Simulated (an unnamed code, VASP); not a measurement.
**VN in two plane-wave programs**

One calculation is typed for both programs; each brings its own data sets and cutoff. How far apart do they land? The cell is taken from a series of VASP runs on this material, whose earlier steps may have relaxed, scaled or displaced it; both programs get it as it stands.

Main program and level: unnamed code; plane waves, with VASP 6.6.1 beside it; relaxation of cell and atoms at LDA, DFT+U.

### 1. The structure

Symmetry: P-6m2, No. 187, hexagonal system. The conventional cell has a = 2.718 Å, b = 2.718 Å, c = 2.624 Å, α = 90.00°, β = 90.00°, γ = 120.00°. Nearest to V lie 6 N at 2.05 Å. N has 6 V at 2.05 Å nearest. Farther neighbours and most contacts between anions are not listed.

### 2. VASP: relaxation of cell and atoms, LDA, DFT+U

The relaxed volume is the usual yardstick between codes: its relative difference is about their pressure difference at one cell divided by the bulk modulus.

Lines of VASP's logs that name or quote its potential files are left out.

The input, INCAR:

```
SYSTEM = VN
PREC = Accurate
ENCUT = 520
EDIFF = 1E-06
NELM = 100
ISMEAR = 0
SIGMA = 0.05
LREAL = .FALSE.
ALGO = Normal
GGA = CA
NBANDS = 16
ISPIN = 2
MAGMOM = 0 -0
LDAU = .TRUE.
LDAUTYPE = 2
LDAUL = 2 -1
LDAUU = 3 0
LDAUJ = 0 0
LDAUPRINT = 1
LASPH = .TRUE.
LMAXMIX = 4
LORBIT = 11
LWAVE = .FALSE.
LCHARG = .FALSE.
KPAR = 4
IBRION = 2
NSW = 60
ISIF = 3
EDIFFG = -0.01
```

The input, POSCAR:

```
VN
1.0
    2.7175463694      0.0000000000      0.0000000000
   -1.3587731848      2.3534641919      0.0000000000
    0.0000000000      0.0000000000      2.6241620836
V N
1 1
Direct
    0.6666666700      0.3333333300      0.0000000000
    0.3333333300      0.6666666700      0.5000000000
```

The input, KPOINTS:

```
Automatic mesh
0
Gamma
9 9 8
0 0 0
```

PAW data sets: V_sv and N (LDA family, release 64).

Started as:

```bash
> mpirun -np 4 vasp_std
```

Numbers of over 12 decimals in the logs are rounded to 6 here.

Output:

```text
[banner, memory and clock lines left out]
running    4 mpi-ranks, on    1 nodes
 distrk:  each k-point on    1 cores,    4 groups
 distr:  one band on    1 cores,    1 groups

 POSCAR found type information on POSCAR V N
 POSCAR found :  2 types and       2 ions
 LDA part: xc-table for (Slater(with rela. corr.)+CA(PZ))
 , standard interpolation
 POSCAR, INCAR and KPOINTS ok, starting setup
 FFT: planning ... GRIDC
 FFT: planning ... GRID_SOFT
 FFT: planning ... GRID
 WAVECAR not read
 entering main loop
       N       E                     dE             d eps       ncg     rms          rms(c)
DAV:   1     0.161157259763E+03    0.16116E+03   -0.11204E+04  3840   0.132E+03
DAV:   2    -0.194234744457E+02   -0.18058E+03   -0.17426E+03  4144   0.387E+02
DAV:   3    -0.241386418300E+02   -0.47152E+01   -0.47003E+01  4440   0.702E+01
DAV:   4    -0.241612362275E+02   -0.22594E-01   -0.22593E-01  4704   0.531E+00
DAV:   5    -0.241614288805E+02   -0.19265E-03   -0.19265E-03  4408   0.455E-01    0.320E+01
DAV:   6    -0.196498547483E+02    0.45116E+01   -0.19126E+01  5232   0.606E+01    0.857E+00
DAV:   7    -0.188097496483E+02    0.84011E+00   -0.46179E+00  4656   0.282E+01    0.930E+00
DAV:   8    -0.187143168964E+02    0.95433E-01   -0.74945E-01  4048   0.118E+01    0.216E+00
DAV:   9    -0.186738890022E+02    0.40428E-01   -0.88016E-02  4448   0.438E+00    0.354E-01
DAV:  10    -0.186735280715E+02    0.36093E-03   -0.54719E-03  4224   0.806E-01    0.338E-01
DAV:  11    -0.186731259189E+02    0.40215E-03   -0.83828E-04  4144   0.383E-01    0.799E-02
DAV:  12    -0.186731366301E+02   -0.10711E-04   -0.28197E-05  4272   0.525E-02    0.131E-02
DAV:  13    -0.186731360538E+02    0.57630E-06   -0.13487E-06  3408   0.164E-02
   1 F= -.18673136E+02 E0= -.18673043E+02  d E =-.186731E+02  mag=    -0.0000
 curvature:   0.00 expect dE= 0.000E+00 dE for cont linesearch  0.000E+00
 trial: gam= 0.00000 g(F)=  0.165E-43 g(S)=  0.103E-04 ort = 0.000E+00 (trialstep = 0.100E+01)
 search vector abs. value=  0.103E-04
 reached required accuracy - stopping structural energy minimisation
```

From OUTCAR (step 2):

```text
ion  position               nearest neighbor table
   1  0.667  0.333  0.000-   2 2.05   2 2.05   2 2.05   2 2.05   2 2.05   2 2.05
   2  0.333  0.667  0.500-   1 2.05   1 2.05   1 2.05   1 2.05   1 2.05   1 2.05

  LATTYP: Found a hexagonal cell.
 ALAT       =     2.7175463694
 C/A-ratio  =     0.9656365437

 Subroutine GETGRP returns: Found 12 space group operations
 (whereof 12 operations were pure point group operations)

The static configuration has the point symmetry D_3h.

 Found     60 irreducible k-points:

   k-points           NKPTS =     60   k-points in BZ     NKDIM =     60   number of bands    NBANDS=     16

   dimension x,y,z NGX =    20 NGY =   20 NGZ =   20
   dimension x,y,z NGXF=    40 NGYF=   40 NGZF=   40

   ENCUT  =  520.0 eV  38.22 Ry    6.18 a.u.   5.05  5.05  4.88*2*pi/ulx,y,z

   NELECT =      18.0000    total number of electrons

 k-points in reciprocal lattice and weights: Automatic mesh
   0.00000000  0.00000000  0.00000000       0.002
   0.11111111 -0.00000000  0.00000000       0.009
   0.22222222  0.00000000  0.00000000       0.009
   0.33333333  0.00000000  0.00000000       0.009
   0.44444444  0.00000000  0.00000000       0.009
   0.11111111  0.11111111  0.00000000       0.009
   0.22222222  0.11111111  0.00000000       0.019
   0.33333333  0.11111111  0.00000000       0.019
   0.44444444  0.11111111  0.00000000       0.009
[...]
0.33333333  0.22222222  0.50000000       0.019
   0.33333333  0.33333333  0.50000000       0.003

atom =   1  type =  1  l = 2

 onsite density matrix

spin component  1

  0.3422 -0.0000  0.0000  0.0000  0.0000
 -0.0000  0.2624  0.0000 -0.0000  0.0000
  0.0000  0.0000  0.3897 -0.0000  0.0000
  0.0000 -0.0000 -0.0000  0.2624  0.0000
  0.0000  0.0000  0.0000  0.0000  0.3422

spin component  2

  0.3423 -0.0000  0.0000  0.0000  0.0000
 -0.0000  0.2624  0.0000 -0.0000  0.0000
  0.0000  0.0000  0.3897 -0.0000  0.0000
  0.0000 -0.0000 -0.0000  0.2624  0.0000
  0.0000  0.0000  0.0000  0.0000  0.3423

 occupancies and eigenvectors

  o =  0.2624  v = -0.0000  0.5699 -0.0000  0.8217  0.0000  0.0000  0.0000  0.0000  0.0000  0.0000      0.0000  0.0000  0.0000  0.0000  0.0000  0.0000  0.0000  0.0000  0.0000  0.0000
  o =  0.2624  v =  0.0000  0.8217 -0.0000 -0.5699 -0.0000  0.0000  0.0000  0.0000  0.0000  0.0000      0.0000  0.0000  0.0000  0.0000  0.0000  0.0000  0.0000  0.0000  0.0000  0.0000
  o =  0.2624  v =  0.0000  0.0000  0.0000  0.0000  0.0000 -0.0000  0.5699  0.0000  0.8217 -0.0000      0.0000  0.0000  0.0000  0.0000  0.0000  0.0000  0.0000  0.0000  0.0000  0.0000
  o =  0.2624  v =  0.0000  0.0000  0.0000  0.0000  0.0000  0.0000  0.8217  0.0000 -0.5699 -0.0000      0.0000  0.0000  0.0000  0.0000  0.0000  0.0000  0.0000  0.0000  0.0000  0.0000
  o =  0.3422  v =  0.7701 -0.0000 -0.0000  0.0000 -0.6379  0.0000  0.0000  0.0000  0.0000  0.0000      0.0000  0.0000  0.0000  0.0000  0.0000  0.0000  0.0000  0.0000  0.0000  0.0000
  o =  0.3422  v =  0.6379  0.0000 -0.0000 -0.0000  0.7701  0.0000  0.0000  0.0000  0.0000  0.0000      0.0000  0.0000  0.0000  0.0000  0.0000  0.0000  0.0000  0.0000  0.0000  0.0000
  o =  0.3423  v =  0.0000  0.0000  0.0000  0.0000  0.0000  0.6538  0.0000 -0.0000 -0.0000  0.7567      0.0000  0.0000  0.0000  0.0000  0.0000  0.0000  0.0000  0.0000  0.0000  0.0000
  o =  0.3423  v =  0.0000  0.0000  0.0000  0.0000  0.0000 -0.7567  0.0000  0.0000 -0.0000  0.6538      0.0000  0.0000  0.0000  0.0000  0.0000  0.0000  0.0000  0.0000  0.0000  0.0000
  o =  0.3897  v =  0.0000  0.0000  1.0000 -0.0000  0.0000  0.0000  0.0000  0.0000  0.0000  0.0000      0.0000  0.0000  0.0000  0.0000  0.0000  0.0000  0.0000  0.0000  0.0000  0.0000
  o =  0.3897  v =  0.0000  0.0000  0.0000  0.0000  0.0000 -0.0000  0.0000 -1.0000  0.0000 -0.0000      0.0000  0.0000  0.0000  0.0000  0.0000  0.0000  0.0000  0.0000  0.0000  0.0000

 average (electrostatic) potential at core
       1 -69.9988       2 -57.3126

 E-fermi :  11.5467

 spin component 1
 k-point     1 :       0.0000    0.0000    0.0000
  band No.  band energies     occupation
    ...
      5      -5.7565      1.00000
      6       7.9174      1.00000
      7       7.9174      1.00000
      8       8.4892      1.00000
      9       9.8389      1.00000
     10      13.5940      0.00000
     11      13.5940      0.00000
     12      15.0051      0.00000
     13      15.0051      0.00000
     14      17.9224      0.00000
    ...

 k-point     2 :       0.1111   -0.0000    0.0000
  band No.  band energies     occupation
    ...
      5      -5.5089      1.00000
      6       7.2624      1.00000
      7       8.0712      1.00000
      8       8.7503      1.00000
      9       9.4439      1.00000
     10      13.5416      0.00000
     11      14.0650      0.00000
     12      14.6454      0.00000
     13      14.8613      0.00000
     14      18.6452      0.00000
    ...

 k-point     3 :       0.2222    0.0000    0.0000
  band No.  band energies     occupation
    ...
      5      -4.8401      1.00000
      6       5.9776      1.00000
      7       8.4623      1.00000
      8       8.7032      1.00000
      9       9.1283      1.00000
     10      13.4112      0.00000
     11      14.0044      0.00000
     12      14.5484      0.00000
     13      14.9708      0.00000
     14      20.0421      0.00000
    ...

 k-point     4 :       0.3333    0.0000    0.0000
  band No.  band energies     occupation
    ...
      5      -3.9736      1.00000
      6       4.6918      1.00000
      7       8.0766      1.00000
      8       8.9040      1.00000
      9       9.2079      1.00000
     10      13.2668      0.00000
     11      13.8374      0.00000
     12      14.2815      0.00000
     13      15.7266      0.00000
     14      21.0023      0.00000
    ...

 k-point     5 :       0.4444    0.0000    0.0000
  band No.  band energies     occupation
    ...
      5      -3.3069      1.00000
      6       3.8482      1.00000
      7       7.7356      1.00000
      8       9.0118      1.00000
      9       9.1845      1.00000
     10      13.1747      0.00000
     11      14.1427      0.00000
     12      14.1630      0.00000
     13      16.1113      0.00000
     14      21.3140      0.00000
    ...

 k-point     6 :       0.1111    0.1111    0.0000
  band No.  band energies     occupation
    ...
      5      -5.0500      1.00000
      6       6.3838      1.00000
      7       8.2557      1.00000
      8       8.9073      1.00000
      9       9.0842      1.00000
     10      13.4061      0.00000
     11      14.1148      0.00000
     12      14.6558      0.00000
     13      14.7670      0.00000
     14      19.7171      0.00000
    ...

  Total       -0.0131372     -0.0131372     -0.0091165      0.0000000      0.0000000     -0.0000000
  in kB       -1.2541152     -1.2541152     -0.8702895      0.0000000      0.0000000     -0.0000000
  external PRESSURE =      -1.1261733 kB  Pullay stress =       0.0000000 kB

  energy-cutoff  :      520.00
  volume of cell :       16.78
      direct lattice vectors                 reciprocal lattice vectors
     2.717546369  0.000000000  0.000000000     0.367979002  0.212452776  0.000000000
    -1.358773185  2.353464192  0.000000000     0.000000000  0.424905551  0.000000000
     0.000000000  0.000000000  2.624162084     0.000000000  0.000000000  0.381074022

 POSITION                                       TOTAL-FORCE (eV/Angst)
 -----------------------------------------------------------------------------------
      1.35877      0.78449      0.00000         0.000000      0.000000      0.000000
     -0.00000      1.56898      1.31208        -0.000000     -0.000000      0.000000
 -----------------------------------------------------------------------------------
    total drift:                               -0.000015      0.000009     -0.000000

  FREE ENERGIE OF THE ION-ELECTRON SYSTEM (eV)
  ---------------------------------------------------
  free  energy   TOTEN  =       -18.6731360538 eV

  energy  without entropy=      -18.6729502632  energy(sigma->0) =      -18.67304316

 reached required accuracy - stopping structural energy minimisation

 total charge
# of ion       s       p       d       tot
------------------------------------------
    1        2.286   6.350   3.158  11.794
    2        1.236   2.499   0.000   3.735
--------------------------------------------------
tot          3.522   8.849   3.158  15.529

 magnetization (x)
# of ion       s       p       d       tot
------------------------------------------
    1       -0.000   0.000  -0.000  -0.000
    2        0.000   0.000   0.000   0.000
--------------------------------------------------
tot          0.000   0.000  -0.000  -0.000

[... 2 further parts left out ...]
```

This run allows spin, but its moments start at zero, where symmetry between the spins tends to hold them, although V can carry a moment. The k-mesh is coarse for a metal. The run keeps the 12 symmetry operations of its start, so it cannot find a distortion of lower symmetry.

(Continued in part 2 of 2.)

[Lines on the potential files, build, host, timing and source positions are cut from VASP's logs without a mark.]

[Logs are printed without paths, hosts, clocks, repeated set-up lines and the standing remarks that a program may print on its own settings, such as how far it seeks lower states.]

[Hosts, paths, dates, database ids (printed as entryN), source tags and the programs' standing remarks are cut or masked in the printed files.]
